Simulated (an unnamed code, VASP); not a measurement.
# BN in two plane-wave programs, part 2 of 2

One calculation is typed for both programs; each brings its own data sets. How far apart do they land? The cell is taken from a series of runs on this material, whose earlier steps may have relaxed, scaled, displaced or heated it; both programs get it as it stands.

VASP 6.6.1 and the unnamed code.

So far: Starting point; VASP: dielectric response, PBEsol.

## 3. The unnamed code: dielectric response, PBEsol

Level of this step: the unnamed code beside VASP: Kohn-Sham DFT, plane waves, PBEsol (unnamed code).

The unnamed code runs on its default PAW (the set named soft_2) files.

The same cell, functional and mesh now go to the unnamed code, which takes its cutoff from its data sets.

Input file input.yaml:

```yaml
crystal:
  lattice:
    - [2.504360033, 0.0, 0.0]
    - [-1.2521800165, 2.1688394088, 0.0]
    - [0.0, 0.0, 7.0173380555]
  atoms:
    - { symbol: "N", position: [0.6666666667, 0.3333333333, 0.25] }
    - { symbol: "N", position: [0.3333333333, 0.6666666667, 0.75] }
    - { symbol: B, position: [0.6666666667, 0.3333333333, 0.75] }
    - { symbol: B, position: [0.3333333333, 0.6666666667, 0.25] }
kpoints:
  mp_grid: { grid: [10, 10, 3] }
scf:
  occupations: { method: fixed }
hamiltonian:
  xc: pbesol
  pseudopotentials: { kind: paw }
dielectric: {}
```

Launch:

```sh
$ dft run input.yaml --threads 4 --pin off --max-ram 8192MiB --backend cpu --events-out ev --progress --plain --runs-dir out
```

Numbers of over 12 decimals in the logs are rounded to 6 here.

The log of the run:

```text
Engine: dft, aarch64-unknown-linux-gnu
Pseudopotentials: kind: paw
Pseudopotential: N, paw, valence charge 5, recommended cutoff 420 eV (normal), N.paw
Pseudopotential: B, paw, valence charge 3, recommended cutoff 420 eV (normal), B.paw
Functional definition: PBEsol
  exchange = pbesol_x
  correlation = pbesol_c
Crystal: 4 atoms, lattice volume = 38.115 Å³
Basis set: ecut = 420 eV, 761 PW (Γ), exchange–correlation on 36×36×96 points (8 copies of the dense FFT grid, shifted against one another)
Bands: 12, of which v1, the nominal top of the filled ones, is band 8 counted from 1 (7 counted from 0)
Symmetry: 24 space group operations
k-points: 86 of 300 (irreducible under 2 space group operations, time reversal used)
Non-local potential: N, projectors of the file, l = 0: 2, l = 1: 2, l = 2: 1
Non-local potential: B, projectors of the file, l = 0: 2, l = 1: 2, l = 2: 1
PAW form: soft (Blöchl's): semilocal exchange-correlation on the pseudo side does not see the compensation charge
PAW frozen core: N, regenerated for the run's functional, and the local potential with it (the file was generated under x = pbe(κ = 0.804, μ = 0.219515), c = pbe(β = 0.066725))
PAW frozen core: B, regenerated for the run's functional, and the local potential with it (the file was generated under x = pbe(κ = 0.804, μ = 0.219515), c = pbe(β = 0.066725))
PAW one-centre angular grid: N, 110 points (default); XC on 64 Gauss nodes
PAW one-centre angular grid: B, 110 points (default); XC on 64 Gauss nodes
Initial density: superposition of atomic densities (neutral atoms: chi_scale 0, normalization atom), corrected by the library's trained network
Initial wavefunctions: pseudopotential atomic-orbital guess
Functional: x = pbesol(κ = 0.804, μ = 0.123457), c = pbesol(β = 0.046)
SCF iter   1: F=—  HF=-1067.565226 eV  |F-HF|=—  |Δ(HF+E_count)|=         —  Δρ=8.60e-3  dr2=2.47e-2  ethr=1.77e-3  ⟨swp⟩=5.1  Hψ=5436  notcnv=0  defer=150
preconditioner: auto → none  [insulator: Δε(μ)=4.163 eV  Ē_g=15.570 eV  n_scr=4 (ndim 8)  ℏωp=24.1 eV  f_vac=0.049  ε∞_Penn≈3.4]
SCF iter   2: F=—  HF=-1067.559259 eV  |F-HF|=—  |Δ(HF+E_count)|=   5.97e-3  Δρ=3.07e-3  dr2=2.47e-3  ethr=1.55e-4  ⟨swp⟩=2.5  Hψ=2462  notcnv=0  defer=172
SCF iter   3: F=—  HF=-1067.558660 eV  |F-HF|=—  |Δ(HF+E_count)|=   5.99e-4  Δρ=8.79e-4  dr2=1.54e-4  ethr=1.55e-5  ⟨swp⟩=2.1  Hψ=1776  notcnv=0  defer=172
SCF iter   4: F=—  HF=-1067.558742 eV  |F-HF|=—  |Δ(HF+E_count)|=   8.20e-5  Δρ=1.31e-4  dr2=2.48e-6  ethr=9.60e-7  ⟨swp⟩=2.7  Hψ=1858  notcnv=0  defer=172
SCF iter   5: F=—  HF=-1067.558749 eV  |F-HF|=—  |Δ(HF+E_count)|=   6.55e-6  Δρ=1.42e-5  dr2=2.65e-8  ethr=1.55e-8  ⟨swp⟩=2.6  Hψ=1620  notcnv=0  defer=45
SCF iter   6: F=—  HF=-1067.558748 eV  |F-HF|=—  |Δ(HF+E_count)|=   6.05e-7  Δρ=1.19e-6  dr2=1.93e-10  ethr=1.66e-10  ⟨swp⟩=2.0  Hψ=1646  notcnv=0  defer=9
SCF iter   7: F=-1067.558748 eV  HF=-1067.558748 eV  |F-HF|=8.87e-12  |Δ(HF+E_count)|=   1.16e-9  Δρ=1.17e-7  dr2=3.75e-12  ethr=1.00e-12  ⟨swp⟩=4.0  Hψ=3729  notcnv=0
SCF 1 converged in 7 iterations: F = -1067.558748 eV  dr2 = 3.75e-12
  greatest PAW one-centre occupation: 0.795 electrons in one spin orbital (limit 2), on the N atom at site 1 (counted from 0), in its partial waves of l = 0
NSCF: frozen V_eff on 5 k-points
DFPT response loops at Γ: preconditioner auto → Resta (q_TF=auto, 2.361 Å⁻¹)  ε∞=3.7 (no band partly filled); β = 1.00, the filter's whole step (`scf.mixing.beta` (0.50) is not read by the response loops at its default; to damp them type it under 1.00, their step now; it binds the ground state too); Broyden in place of MSR1
── the response to a field inside a basis, on 10×10×4 k-points: an SCF that follows is theirs, and a resumed run solves both again ──
Bands: 9, of which v1, the nominal top of the filled ones, is band 8 counted from 1 (7 counted from 0)
k-points: 60 of 400 (irreducible under 8 space group operations)
Initial density: handed on by an earlier stage of this run
Initial wavefunctions: pseudopotential atomic-orbital guess (no wavefunctions were taken with the density)
Eigensolver: Dense (60 Hₖ)
SCF iter   1: F=—  HF=-1067.562123 eV  |F-HF|=—  |Δ(HF+E_count)|=         —  Δρ=3.57e-4  dr2=6.88e-6  ethr=1.00e-1
preconditioner: auto → none  [insulator: Δε(μ)=4.359 eV  Ē_g=13.059 eV  n_scr=4 (ndim 8)  ℏωp=24.1 eV  f_vac=0.041  ε∞_Penn≈4.4]
SCF iter   2: F=—  HF=-1067.562127 eV  |F-HF|=—  |Δ(HF+E_count)|=   4.09e-6  Δρ=1.70e-4  dr2=1.77e-6  ethr=4.30e-8
SCF iter   3: F=—  HF=-1067.562129 eV  |F-HF|=—  |Δ(HF+E_count)|=   1.82e-6  Δρ=5.64e-5  dr2=6.23e-7  ethr=1.10e-8
SCF iter   4: F=-1067.562129 eV  HF=-1067.562129 eV  |F-HF|=1.49e-9  |Δ(HF+E_count)|=   1.07e-7  Δρ=5.18e-6  dr2=3.39e-9  ethr=3.89e-9
SCF 1 converged in 4 iterations: F = -1067.562129 eV  dr2 = 3.39e-9
DFPT response loops at Γ: mixed as the last ones told, above
SCF converged after 7 iterations
Free energy (F): -1067.558748 eV
Harris-Foulkes:  -1067.558748 eV  (|F-HF|=8.87e-12)
Internal energy: -1067.558748 eV  (E = F + TS)
E sigma→0 (E₀):  -1067.558748 eV
Fermi energy:    4.095544 eV
--- Per-component energies (eV) ---
  E_band       = -48.273037
  E_kinetic    = 365.378443
  E_local      = -748.586432  (includes V_loc(G=0)·N_el)
  E_nonlocal   = 115.977872
  E_hartree    = 246.051751
  E_xc         = -182.343853
  E_vxc        = -227.207709  (∫ρ·V_xc dr)
  E_paw        = -397.849048  (= ΣΔE_a)
  E_vpaw       = -45.938957  (= ΣTr[D̂ρ^β])
  E_aug_tail   = 0.000196  (compensation charges beyond the density's cutoff)
  E_ewald      = -466.273297
  E_core_change = 0.085620  (= ΣΔE_core)
  E_smearing   = -0.000000  (= −TS)
  E_closure    = 0.000000  (closes the sum)
  Σ components = -1067.558748   (vs F -1067.558748, Δ=0.00e0)
--- Band table (eV; the first three rows and the last of 86) ---
  k-point 0: bands = [... 4 lower, 2.7866, 2.7866, 2.8070, 2.8070, 8.8643, 13.6124, 15.6341, 15.6341]
  k-point 1: bands = [... 4 lower, 2.7921, 2.7921, 2.8026, 2.8026, 9.8945, 12.1313, 15.6540, 15.6540]
  k-point 2: bands = [... 4 lower, 1.9981, 2.0121, 2.4189, 2.4433, 9.2122, 13.5725, 15.3486, 15.5854]
  k-point 85: bands = [... 4 lower, -1.5316, -1.5112, 2.7284, 3.2167, 9.5493, 9.7971, 15.0345, 16.2007]
--- Dielectric response (ions clamped): 3 representative field directions + reference, inside a basis on a mesh of 400 k-points (Σ response iterations 12) ---
  ε∞ (high-frequency dielectric tensor):
        4.619042     0.000000     0.000000
        0.000000     4.619042    -0.000000
        0.000000    -0.000000     2.505012
  Born effective charges Z* (e; rows j = field, columns β = displacement):
    site 0:
        -2.71030   -0.00000   -0.00000
         0.00000   -2.71030    0.00000
        -0.00000    0.00000   -0.64868
    site 1:
        -2.71030   -0.00000   -0.00000
        -0.00000   -2.71030    0.00000
        -0.00000   -0.00000   -0.64868
    site 2:
         2.71030   -0.00000    0.00000
        -0.00000    2.71030   -0.00000
         0.00000   -0.00000    0.64868
    site 3:
         2.71030    0.00000    0.00000
        -0.00000    2.71030   -0.00000
         0.00000   -0.00000    0.64868
  Z* charge neutrality: 1.222e-3 e pre-enforcement
  solved inside a basis spanned on kpoints, on 10×10×4 k-points, its susceptibility summed on 14×14×4: ε∞ is read to err by 1.6e-2, Z* by 1.2e-2 e (field_mesh: kpoints solves on kpoints); Z* is corrected for what the basis lacks
```

Elapsed: 7.6 s, on 4 threads of Arm Neoverse V2, shared host; peak memory 0.43 GiB.

The column dr2 measures how far the density is from self-consistency, as an energy; F and HF (Harris–Foulkes) agree once it is small.

## 4. Differences

Known differences besides the potentials themselves: fixed occupations in the unnamed code, narrow Gaussian smearing in VASP; VASP's response is taken on the typed mesh, the unnamed code refines its own for the field response alone; the cutoff is 420 eV in the unnamed code and 520 eV in VASP; the unnamed code makes its cores anew for this functional, VASP keeps those of its PBE data sets. Total energies have different zeros and are not compared.

The two programs side by side:

```tsv
quantity	unnamed code	VASP	difference
ε∞ xx	4.62	4.63	-0.17 %
ε∞ yy	4.62	4.63	-0.17 %
ε∞ zz	2.51	2.51	-0.06 %
```

## 5. Summary of results

* difference in ε∞ xx (dielectric response, PBEsol): -0.17 %

In words: The difference in ε∞ xx is -0.17 % (dielectric response, PBEsol), within the 5 % picked in this series as the mark of a large difference. Such differences can come from data sets, numerical settings and the points named under the comparisons, not from the functional's error against experiment.

[Lines on the potential files, build, host, timing and source positions are cut from VASP's logs without a mark.]

[Logs are printed without paths, hosts, clocks, repeated set-up lines and the standing remarks that a program may print on its own settings, such as how far it seeks lower states.]

[Hosts, paths, dates, database ids (printed as entryN), source tags and the programs' standing remarks are cut or masked in the printed files.]

[VASP runs that did not converge can be left out without a line of their own.]
